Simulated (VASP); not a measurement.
## Which magnetic order does GaCo take?

Wanted: the lowest of several collinear orders of GaCo. The start is a cell from a database of measured crystal structures.

Program: VASP 6.6.1. Level of theory: PBE, spin-polarised, from parallel moments; plane waves and PAW (Ga, Co), in the first sound run; inputs show where later runs differ. Results are calculated unless marked as measured.

This is a report of a sequence of runs, with most program output left out.

### 1. Starting point

Symmetry: Pm-3m, No. 221, cubic system. The conventional cell has a = 2.878 Å, b = 2.878 Å, c = 2.878 Å, α = 90.00°, β = 90.00°, γ = 90.00°. Ga has 8 Co at 2.49 Å nearest. Nearest to Co lie 8 Ga at 2.49 Å. Farther neighbours are not listed.

### 2. Magnetic order, start order fm, signs ++++++++

Each run starts from other signs of the moments at the same geometry and cutoff; gentle mixing helps it keep them. Any wave vector in a name is a fraction of the reciprocal vectors of the first cell as typed.

Contents of INCAR:

```
SYSTEM = GaCo
PREC = Accurate
ENCUT = 350
EDIFF = 1E-06
NELM = 150
ISMEAR = 0
SIGMA = 0.1
LREAL = .FALSE.
ALGO = Normal
GGA = PE
NBANDS = 76
ISPIN = 2
MAGMOM = 0 0 0 0 0 0 0 0 2 2 2 2 2 2 2 2
LASPH = .TRUE.
LMAXMIX = 4
LORBIT = 11
LWAVE = .FALSE.
LCHARG = .TRUE.
KPAR = 2
AMIX = 0.2
BMIX = 1E-04
AMIX_MAG = 0.8
BMIX_MAG = 1E-04
```

Contents of POSCAR:

```
GaCo
1.0
    5.7560000000      0.0000000000      0.0000000000
    0.0000000000      5.7560000000      0.0000000000
    0.0000000000      0.0000000000      5.7560000000
Ga Co
8 8
Direct
    0.2500000000      0.2500000000      0.2500000000
    0.2500000000      0.2500000000      0.7500000000
    0.2500000000      0.7500000000      0.2500000000
    0.2500000000      0.7500000000      0.7500000000
    0.7500000000      0.2500000000      0.2500000000
    0.7500000000      0.2500000000      0.7500000000
    0.7500000000      0.7500000000      0.2500000000
    0.7500000000      0.7500000000      0.7500000000
    0.0000000000      0.0000000000      0.0000000000
    0.0000000000      0.0000000000      0.5000000000
    0.0000000000      0.5000000000      0.0000000000
    0.0000000000      0.5000000000      0.5000000000
    0.5000000000      0.0000000000      0.0000000000
    0.5000000000      0.0000000000      0.5000000000
    0.5000000000      0.5000000000      0.0000000000
    0.5000000000      0.5000000000      0.5000000000
```

Contents of KPOINTS:

```
Automatic mesh
0
Gamma
3 3 3
0 0 0
```

PAW data sets: Ga and Co (PBE family, release 64).

On the command line:

```sh
$ mpirun -np 2 vasp_std
```

It took 86 s on 2 MPI ranks of Intel Xeon Platinum 8488C (Sapphire Rapids), shared host; peak memory 0.5 GiB; 2.8 min of CPU time.

The magnetic state follows from one typed start and may not be the lowest. The k-mesh is coarse for a metal. The data set Ga keeps the semicore shell frozen, which is cheaper and a little less accurate.

This step gave:

```
electronic cycles                                 : 15
electrons                                         : 96
free energy (TOTEN)                               : -84.4110 eV
energy at zero smearing                           : -84.3814 eV
Fermi energy                                      : 7.536 eV
moment of the cell, from the last line of the log : 1.12 μB
labelled metallic, from the levels on this mesh   : yes
```

Spin moment in the PAW sphere by atom:

```csv
atom,spin moment in the PAW sphere (μB)
Ga1,-0.015
Ga2,-0.015
Ga3,-0.015
Ga4,-0.015
Ga5,-0.015
Ga6,-0.015
Ga7,-0.015
Ga8,-0.015
Co9,0.160
Co10,0.160
Co11,0.160
Co12,0.160
Co13,0.160
Co14,0.160
Co15,0.160
Co16,0.160
```

Spin density in the ac plane at fractional y = 0.000, with atoms of Co within 0.2 Å of it.

Ten even steps from '0' (0.00 e/Å³) to '9' (0.22 e/Å³), each cell a mean:
```
8410002674100025
3100000231000002
0000000000000000
0000000000000000
0000000000000000
1000000110000001
6200001462000014
9610003896100037
8410002684100026
3100000231000002
0000000000000000
0000000000000000
0000000000000000
1000000110000001
6200001462000014
9610003896100038
```
Columns run along a (5.8 Å), rows up along c (5.8 Å). Atoms in or near the plane, at fractional coordinates: Co at (0.00, 0.00), Co at (0.00, 0.50), Co at (0.50, 0.00), Co at (0.50, 0.50).

Valence density in the ac plane at fractional y = 0.000, with atoms of Co within 0.2 Å of it. It is the smooth field of the valence electrons, not physical close to the nuclei.

Ten even steps from '_' (0.2 e/Å³) to '@' (8.5 e/Å³), each cell a mean:
```
##--________..++##--________..++
::..__________..::..__________..
________________________________
________________________________
________________________________
________________________________
++::________..==++::________..--
@@==________::##@@++________::##
##--________..++##==________..++
::..__________..::..__________..
________________________________
________________________________
________________________________
________________________________
==::________..--==::________..--
@@==________::##@@++________::##
```
Columns run along a (5.8 Å), rows up along c (5.8 Å). Atoms in or near the plane, at fractional coordinates: Co at (0.00, 0.00), Co at (0.00, 0.50), Co at (0.50, 0.00), Co at (0.50, 0.50).

The largest moment at the end is 0.16 μB, and the moments of the cell sum to 1.12 μB.

### 3. Magnetic order, start order AFM 1, signs +--+-++-

This step: PBE, spin-polarised, from moments of both signs; plane waves and PAW (Ga, Co) (VASP 6.6.1).

Changes to INCAR since step 2:

```diff
@@ -12,3 +12,3 @@
 ISPIN = 2
-MAGMOM = 0 0 0 0 0 0 0 0 2 2 2 2 2 2 2 2
+MAGMOM = 0 0 0 0 0 0 0 0 2 -2 -2 2 -2 2 2 -2
 LASPH = .TRUE.
```

POSCAR is that of step 2.

KPOINTS is that of step 2.

On the command line:

```sh
$ mpirun -np 2 vasp_std
```

Elapsed: 90 s, on 2 MPI ranks; peak memory 0.5 GiB; 3 min of CPU time.

This step gave:

```
electronic cycles       : 17
free energy (TOTEN)     : -84.4120 eV
energy at zero smearing : -84.3903 eV
Fermi energy            : 7.580 eV
```

The spin moment in the PAW sphere vanishes on all atoms.

Valence density in the ac plane at fractional y = 0.000, with atoms of Co within 0.2 Å of it. It is the smooth field of the valence electrons, not physical close to the nuclei.

Ten even steps from '_' (0.2 e/Å³) to '@' (8.5 e/Å³), each cell a mean:
```
##--________..++##--________..++
::..__________..::..__________..
________________________________
________________________________
________________________________
________________________________
++::________..==++::________..--
@@==________::##@@++________::##
##--________..++##==________..++
::..__________..::..__________..
________________________________
________________________________
________________________________
________________________________
==::________..--==::________..--
@@==________::##@@++________::##
```
Columns run along a (5.8 Å), rows up along c (5.8 Å). Atoms in or near the plane, at fractional coordinates: Co at (0.00, 0.00), Co at (0.00, 0.50), Co at (0.50, 0.00), Co at (0.50, 0.50).

The largest moment at the end is 0.00 μB, and the moments of the cell sum to 0.00 μB.

### 4. Magnetic order, start order AFM 2, signs ++----++

Changes to INCAR since step 3:

```diff
@@ -12,3 +12,3 @@
 ISPIN = 2
-MAGMOM = 0 0 0 0 0 0 0 0 2 -2 -2 2 -2 2 2 -2
+MAGMOM = 0 0 0 0 0 0 0 0 2 2 -2 -2 -2 -2 2 2
 LASPH = .TRUE.
@@ -17,3 +17,3 @@
 LWAVE = .FALSE.
-LCHARG = .TRUE.
+LCHARG = .FALSE.
 KPAR = 2
```

POSCAR is that of step 3.

KPOINTS is that of step 3.

On the command line:

```sh
$ mpirun -np 2 vasp_std
```

Elapsed: 2.2 min, on 2 MPI ranks; peak memory 0.53 GiB.

Spin moment in the PAW sphere by atom:

```csv
atom,spin moment in the PAW sphere (μB)
Ga1,0.000
Ga2,0.000
Ga3,0.000
Ga4,0.000
Ga5,0.000
Ga6,0.000
Ga7,0.000
Ga8,0.000
Co9,0.217
Co10,0.217
Co11,-0.217
Co12,-0.217
Co13,-0.217
Co14,-0.217
Co15,0.217
Co16,0.217
```

The largest moment at the end is 0.22 μB, and the moments of the cell sum to 0.00 μB.

### 5. Magnetic order, start order AFM 3, signs +++----+

Changes to INCAR since step 4:

```diff
@@ -12,3 +12,3 @@
 ISPIN = 2
-MAGMOM = 0 0 0 0 0 0 0 0 2 2 -2 -2 -2 -2 2 2
+MAGMOM = 0 0 0 0 0 0 0 0 2 2 2 -2 -2 -2 -2 2
 LASPH = .TRUE.
```

POSCAR is that of step 4.

KPOINTS is that of step 4.

On the command line:

```sh
$ mpirun -np 2 vasp_std
```

The job ended after 2.5 min (2 MPI ranks; peak memory 0.53 GiB; 5 min of CPU time).

Spin moment in the PAW sphere by atom:

```csv
atom,spin moment in the PAW sphere (μB)
Ga1,0.000
Ga2,0.000
Ga3,0.000
Ga4,0.000
Ga5,0.000
Ga6,0.000
Ga7,0.000
Ga8,0.000
Co9,0.387
Co10,0.387
Co11,0.387
Co12,0.387
Co13,-0.387
Co14,-0.387
Co15,-0.387
Co16,-0.387
```

The largest moment at the end is 0.39 μB, and the moments of the cell sum to 0.00 μB.

### 6. The series together

Times are for 2 MPI ranks of Intel Xeon Platinum 8488C (Sapphire Rapids), shared host. The runs compared:

```csv
no.,start order,energy at zero smearing less the lowest (eV),"moment of the cell, from the last line of the log (μB)",time,memory (GiB)
1,fm,0.06199,1.12,86 s,0.5
2,afm 1,0.05313,0,90 s,0.5
3,afm 2,0.05343,0,2.2 min,0.53
4,afm 3,0,0,2.5 min,0.53
```

### 7. No spin polarisation

This step: PBE, no spin polarisation; plane waves and PAW (Ga, Co) (VASP 6.6.1).

A run without spin shows what magnetism as such gains.

Changes to INCAR since step 5:

```diff
@@ -10,7 +10,4 @@
 GGA = PE
-NBANDS = 76
-ISPIN = 2
-MAGMOM = 0 0 0 0 0 0 0 0 2 2 2 -2 -2 -2 -2 2
+NBANDS = 64
 LASPH = .TRUE.
-LMAXMIX = 4
 LORBIT = 11
```

POSCAR is that of step 5.

KPOINTS is that of step 5.

On the command line:

```sh
$ mpirun -np 2 vasp_std
```

Wall time 36 s (2 MPI ranks); peak memory 0.41 GiB.

This run has no spin polarisation, so a moment on Co, if there is one, isn't seen.

Numbers from this step:

```
electronic cycles       : 15
free energy (TOTEN)     : -84.4120 eV
energy at zero smearing : -84.3903 eV
Fermi energy            : 7.580 eV
```

Energy at zero smearing: -84.39028 eV.

### 8. Summary

This step: collinear magnetic orders, PBE; plane waves and PAW (VASP 6.6.1).

No new run; the numbers come from the runs before.

Numbers from this step:

```
mean moment in the lowest run : 0.387 μB
```

Orders, by row:

```csv
order,signs,energy above the lowest (meV/magnetic atom),total moment (μB),mean moment on carriers (μB),gap on the mesh (eV),"signs at the end, of the atoms given a moment"
fm,++++++++,7.75,1.12,0.16,0,++++++++
afm 1,+--+-++-,6.64,0,0,0,--------
afm 2,++----++,6.68,0,0.217,0,++----++
afm 3,+++----+,0,0,0.387,0,++++----
nm,,6.64,0,0,0,-
```

### 9. Summary of results

* mean moment in the lowest run: 0.387 μB

What this shows: The lowest run started as afm 3 and holds 0.39 μB on average over the atoms that were given a moment; the next state, from afm 1, lies 6.6 meV a magnetic atom higher, and it lost its moments on the way, so it is no antiferromagnet. It ends with the signs ++++---- and a net moment of 0.00 μB a cell: opposed moments that cancel. The starts afm 1 and afm 3 ended with other signs than typed, or lost moments. On this k mesh the moments and energy differences of a metal are not converged, and no denser mesh was tried, so the order found is tentative. No other collinear orders were tried, and their comparison leaves spin-orbit coupling out.

[Lines on the potential files, build, host, timing and source positions are cut from VASP's logs without a mark.]

[Logs are printed without paths, hosts, clocks, repeated set-up lines and the standing remarks that a program may print on its own settings, such as how far it seeks lower states.]

[Hosts, paths, dates, database ids (printed as entryN), source tags and the programs' standing remarks are cut or masked in the printed files.]

[In band tables of VASP the shares of atoms and orbitals are scaled to a sum of 1 inside the atoms' spheres.]

[Runs that stopped without an error message from VASP are left out.]
